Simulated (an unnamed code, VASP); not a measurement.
# Te2Au in two plane-wave programs

Wanted: the spread between two codes on one cell, functional and k mesh.

Calculated with the unnamed code; plane waves, with VASP 6.6.1 beside it; band structure at PBEsol, spin-orbit coupling and single point at PBEsol, spin-orbit coupling.

## (1) The structure

The structure is monoclinic, space group C2/m (No. 12). Conventional cell: a = 7.195 Å, b = 4.415 Å, c = 5.070 Å, α = 90.00°, β = 90.04°, γ = 90.00°. Te has 3 Au at 2.67 to 2.98 Å nearest. Nearest to Au lie 6 Te at 2.67 to 2.98 Å. Farther neighbours and most contacts between anions are not listed.

Structure file:

```xyz
3
Lattice="3.5974 -2.2073 0.0000 3.5974 2.2073 0.0000 -0.0034 0.0000 5.0703" Properties=species:S:1:pos:R:3 pbc="T T T"
Te    4.9587    0.0000    1.4619
Te    2.2326    0.0000    3.6084
Au    0.0000    0.0000    0.0000
```

## (2) VASP: band structure, PBEsol, spin-orbit coupling

A single point gives forces, pressure and levels at one fixed geometry, so differences don't come from the geometry; what else differs is listed under the comparison.

Lines of VASP's logs that name or quote its potential files are left out.

Input file INCAR:

```
SYSTEM = Te2Au
PREC = Accurate
ENCUT = 400
EDIFF = 1E-06
NELM = 100
ISMEAR = -1
SIGMA = 0.05
LREAL = .FALSE.
ALGO = Normal
GGA = PS
LNONCOLLINEAR = .TRUE.
MAGMOM = 0 0 0 0 0 0 0 0 0
NBANDS = 34
GGA_COMPAT = .FALSE.
LASPH = .TRUE.
LSORBIT = .TRUE.
LMAXMIX = 4
LORBIT = 11
LWAVE = .FALSE.
LCHARG = .FALSE.
KPAR = 4
```

Input file POSCAR:

```
Te2Au
1.0
    3.5973500000     -2.2073000000      0.0000000000
    3.5973500000      2.2073000000      0.0000000000
   -0.0033627501      0.0000000000      5.0702988849
Te Au
2 1
Direct
    0.6893500000      0.6893500000      0.2883300000
    0.3106500000      0.3106500000      0.7116700000
    0.0000000000      0.0000000000      0.0000000000
```

Input file KPOINTS:

```
Automatic mesh
0
Gamma
7 7 5
0 0 0
```

Input file KPOINTS_OPT:

```
Line mode
16
Line-mode
Reciprocal
  0.00000000   0.00000000   0.00000000 GAMMA
  0.49995845   0.49995845  -0.91170737 Y

  0.49995845   0.49995845  -0.91170737 Y
  0.08612977   0.08612977  -1.32256054 F

  0.08612977   0.08612977  -1.32256054 F
  0.50000000   0.50000000  -0.50000000 L

  0.50000000   0.50000000  -0.50000000 L
  0.65596520   0.34403480  -0.50000000 I

  0.34403480  -0.34403480   0.50000000 I1
  0.00000000   0.00000000   0.50000000 Z

  0.00000000   0.00000000   0.50000000 Z
  0.91378714   0.91378714   0.49914581 H

  0.91378714   0.91378714   0.49914581 H
  0.91387023   0.91387023   0.32256054 F1

  0.08621286  -0.91378714  -0.49914581 H1
  0.50004155  -0.49995845  -0.08829263 Y1

  0.50004155  -0.49995845  -0.08829263 Y1
  0.50000000  -0.50000000   0.00000000 X

  0.50000000  -0.50000000   0.00000000 X
  0.00000000   0.00000000   0.00000000 GAMMA

  0.00000000   0.00000000   0.00000000 GAMMA
  0.50000000   0.00000000  -0.50000000 N

  0.50000000   0.00000000   0.00000000 M
  0.00000000   0.00000000   0.00000000 GAMMA
```

Potentials, in the order of the species: Te and Au (PBE family, release 64).

On the command line:

```sh
$ mpirun -np 4 vasp_ncl
```

Numbers of over 12 decimals in the logs are rounded to 6 here.

Output:

```text
[banner, memory and clock lines left out]
running    4 mpi-ranks, on    1 nodes
 distrk:  each k-point on    1 cores,    4 groups
 distr:  one band on    1 cores,    1 groups

 POSCAR found type information on POSCAR TeAu
 POSCAR found :  2 types and       3 ions
|                                                                             |
|               ----> ADVICE to this user running VASP <----                  |
|                                                                             |
|     You enforced a specific xc type in the INCAR file but a different       |
|     [... a line on the potential file left out ...]
|     I HOPE YOU KNOW WHAT YOU ARE DOING!                                     |
|                                                                             |

 LDA part: xc-table for (Slater+PW92), standard interpolation
 POSCAR, INCAR and KPOINTS ok, starting setup
 FFT: planning ... GRIDC
 FFT: planning ... GRID_SOFT
 FFT: planning ... GRID
 WAVECAR not read
 entering main loop
       N       E                     dE             d eps       ncg     rms          rms(c)
DAV:   1     0.999631192698E+02    0.99963E+02   -0.81348E+03  4920   0.934E+02
DAV:   2    -0.673454863758E+01   -0.10670E+03   -0.10064E+03  5844   0.194E+02
DAV:   3    -0.122661024211E+02   -0.55316E+01   -0.54261E+01  5866   0.424E+01
DAV:   4    -0.123549221351E+02   -0.88820E-01   -0.88698E-01  5858   0.602E+00
DAV:   5    -0.123567973242E+02   -0.18752E-02   -0.18749E-02  5876   0.861E-01    0.140E+01
DAV:   6    -0.117795795283E+02    0.57722E+00   -0.35216E+00  5094   0.208E+01    0.110E+01
DAV:   7    -0.117147195821E+02    0.64860E-01   -0.37369E-01  5080   0.651E+00    0.505E+00
DAV:   8    -0.117079620442E+02    0.67575E-02   -0.61550E-02  5204   0.190E+00    0.212E+00
DAV:   9    -0.117039208185E+02    0.40412E-02   -0.12644E-02  5422   0.115E+00    0.753E-01
DAV:  10    -0.117034168971E+02    0.50392E-03   -0.21613E-03  5528   0.420E-01    0.301E-01
DAV:  11    -0.117033678383E+02    0.49059E-04   -0.36657E-04  5308   0.115E-01    0.698E-02
DAV:  12    -0.117033623310E+02    0.55073E-05   -0.44044E-05  5620   0.573E-02    0.415E-02
DAV:  13    -0.117033615022E+02    0.82875E-06   -0.77742E-06  5560   0.223E-02
   1 F= -.11703362E+02 E0= -.11697413E+02  d E =-.118980E-01  mag=    -0.0000    -0.0000    -0.0000
 Start KPOINTS_OPT (optional k-point list driver)
k-point batch [1-72\192]
       N       E                     dE             ncg
DAV:   1     0.112875433386E+05   -0.20240E+05     4904
DAV:   2     0.359320240515E+04   -0.76943E+04     5784
DAV:   3     0.321336065008E+04   -0.37984E+03     5790
DAV:   4     0.320691379292E+04   -0.64469E+01     6058
DAV:   5     0.320680425941E+04   -0.10953E+00     5796
DAV:   6     0.320679998014E+04   -0.42793E-02     6152
DAV:   7     0.320679984828E+04   -0.13186E-03     5602
DAV:   8     0.320679984195E+04   -0.63338E-05     4208
DAV:   9     0.320679984157E+04   -0.38158E-06     3596
[...]
k-point batch [145-192\192]
       N       E                     dE             ncg
DAV:   1     0.207595860185E+05   -0.61208E+04     3272
DAV:   2     0.156007200029E+05   -0.51589E+04     3986
DAV:   3     0.153459218927E+05   -0.25480E+03     3892
DAV:   4     0.153418570035E+05   -0.40649E+01     3900
DAV:   5     0.153417820971E+05   -0.74906E-01     3780
DAV:   6     0.153417790776E+05   -0.30194E-02     3966
DAV:   7     0.153417790116E+05   -0.65995E-04     3736
DAV:   8     0.153417790086E+05   -0.30582E-05     2540
DAV:   9     0.153417790084E+05   -0.21243E-06     2164
```

From OUTCAR (step 2):

```text
ion  position               nearest neighbor table
   1  0.689  0.689  0.288-   3 2.67   3 2.98   3 2.98   2 3.20   2 3.20   2 3.47
   2  0.311  0.311  0.712-   3 2.67   3 2.98   3 2.98   1 3.20   1 3.20   1 3.47
   3  0.000  0.000  0.000-   1 2.67   2 2.67   1 2.98   1 2.98   2 2.98   2 2.98

  LATTYP: Found a base centered monoclinic cell.
 ALAT       =     7.1947000000
 B/A-ratio  =     0.6135905597
 C/A-ratio  =     0.7047270908
 COS(beta)  =    -0.0006632251

 Subroutine GETGRP returns: Found  4 space group operations
 (whereof  4 operations were pure point group operations)

The static configuration has the point symmetry C_2h.

 Found     72 irreducible k-points:

   k-points           NKPTS =     72   k-points in BZ     NKDIM =     72   number of bands    NBANDS=     34

   dimension x,y,z NGX =    28 NGY =   28 NGZ =   36
   dimension x,y,z NGXF=    56 NGYF=   56 NGZF=   72

   ENCUT  =  400.0 eV  29.40 Ry    5.42 a.u.   6.88  6.88  8.27*2*pi/ulx,y,z

   NELECT =      23.0000    total number of electrons

 k-points in reciprocal lattice and weights: Automatic mesh
   0.00000000  0.00000000  0.00000000       0.004
   0.14285714 -0.00000000  0.00000000       0.016
   0.28571429  0.00000000  0.00000000       0.016
   0.42857143 -0.00000000  0.00000000       0.016
   0.14285714  0.14285714  0.00000000       0.008
   0.28571429  0.14285714  0.00000000       0.016
   0.42857143  0.14285714  0.00000000       0.016
  -0.42857143  0.14285714  0.00000000       0.016
  -0.28571429  0.14285714  0.00000000       0.016
[...]
-0.14285714 -0.28571429  0.40000000       0.016
  -0.14285714 -0.14285714  0.40000000       0.008

 average (electrostatic) potential at core
       1 -87.5796       2 -87.5796       3 -66.7136

 E-fermi :   7.1861

 k-point     1 :       0.0000    0.0000    0.0000
  band No.  band energies     occupation
    ...
     16       3.9015      1.00000
     17       5.9497      1.00000
     18       5.9497      1.00000
     19       6.1833      1.00000
     20       6.1833      1.00000
     21       7.2378      0.26227
     22       7.2378      0.26227
     23       7.2385      0.25980
     24       7.2385      0.25980
     25       8.1317      0.00000
    ...

 k-point     2 :       0.1429   -0.0000    0.0000
  band No.  band energies     occupation
    ...
     18       4.9260      1.00000
     19       5.5900      1.00000
     20       5.5900      1.00000
     21       6.3099      1.00000
     22       6.3099      1.00000
     23       7.9242      0.00000
     24       7.9242      0.00000
     25       8.6598      0.00000
     26       8.6598      0.00000
     27      10.3302      0.00000
    ...

 k-point     3 :       0.2857    0.0000    0.0000
  band No.  band energies     occupation
    ...
     18       4.3396      1.00000
     19       4.6463      1.00000
     20       4.6463      1.00000
     21       5.3027      1.00000
     22       5.3027      1.00000
     23       7.6612      0.00007
     24       7.6612      0.00007
     25       8.6014      0.00000
     26       8.6014      0.00000
     27      10.9279      0.00000
    ...

  Total       -0.5097762     -2.2348758     -0.9414329      0.0000000      0.0000000     -0.4767585
  in kB      -10.1433760    -44.4688974    -18.7323528      0.0000000      0.0000000     -9.4863998
  external PRESSURE =     -24.4482087 kB  Pullay stress =       0.0000000 kB

  energy-cutoff  :      400.00
  volume of cell :       80.52
      direct lattice vectors                 reciprocal lattice vectors
     3.597350000 -2.207300000  0.000000000     0.138991202 -0.226521089  0.000092182
     3.597350000  2.207300000  0.000000000     0.138991202  0.226521089  0.000092182
    -0.003362750  0.000000000  5.070298885     0.000000000  0.000000000  0.197227032

 POSITION                                       TOTAL-FORCE (eV/Angst)
 -----------------------------------------------------------------------------------
      4.95870      0.00000      1.46192        -0.111358      0.000000      0.025651
      2.23264      0.00000      3.60838         0.111358      0.000000     -0.025651
      0.00000      0.00000      0.00000         0.000000     -0.000000      0.000000
 -----------------------------------------------------------------------------------
    total drift:                               -0.000000      0.000000     -0.000000

  FREE ENERGIE OF THE ION-ELECTRON SYSTEM (eV)
  ---------------------------------------------------
  free  energy   TOTEN  =       -11.7033615022 eV

  energy  without entropy=      -11.6914635261  energy(sigma->0) =      -11.69741251

 Spin-Orbit-Coupling matrix elements
 Ion:    1  E_soc:     -0.2266025
 Ion:    2  E_soc:     -0.2266025
 Ion:    3  E_soc:     -0.5764575

 total charge
# of ion       s       p       d       tot
------------------------------------------
    1        1.419   1.799   0.054   3.272
    2        1.419   1.799   0.054   3.272
    3        0.613   0.385   8.670   9.667
--------------------------------------------------
tot          3.451   3.982   8.777  16.210

 magnetization (x)
# of ion       s       p       d       tot
------------------------------------------
    1        0.000   0.000   0.000   0.000
    2        0.000   0.000   0.000   0.000
    3        0.000   0.000   0.000   0.000
--------------------------------------------------
tot          0.000   0.000   0.000   0.000

 magnetization (y)
# of ion       s       p       d       tot
------------------------------------------
    1       -0.000  -0.000  -0.000  -0.000
    2       -0.000  -0.000  -0.000  -0.000
    3        0.000   0.000   0.000   0.000
--------------------------------------------------
tot          0.000  -0.000   0.000  -0.000

 magnetization (z)
# of ion       s       p       d       tot
------------------------------------------
    1        0.000   0.000   0.000   0.000
    2        0.000   0.000   0.000   0.000
    3        0.000   0.000   0.000   0.000
--------------------------------------------------
tot          0.000   0.000   0.000   0.000

[... 3 further parts left out ...]
```

This run has no spin polarisation. Its electron count is odd, so without a moment it is a metal by construction. The k-mesh is coarse for a metal. The path was typed for another setting of this lattice: F, F1, H, H1, X, Y and Y1 lie outside the first zone, so these labels don't mark the standard points and true extrema may be missed. At this level the cell is under a tension of 2.4 GPa, so at these settings it is away from equilibrium.

(Continued in part 2 of 2.)

[Lines on the potential files, build, host, timing and source positions are cut from VASP's logs without a mark.]

[Logs are printed without paths, hosts, clocks, repeated set-up lines and the standing remarks that a program may print on its own settings, such as how far it seeks lower states.]

[Hosts, paths, dates, database ids (printed as entryN), source tags and the programs' standing remarks are cut or masked in the printed files.]
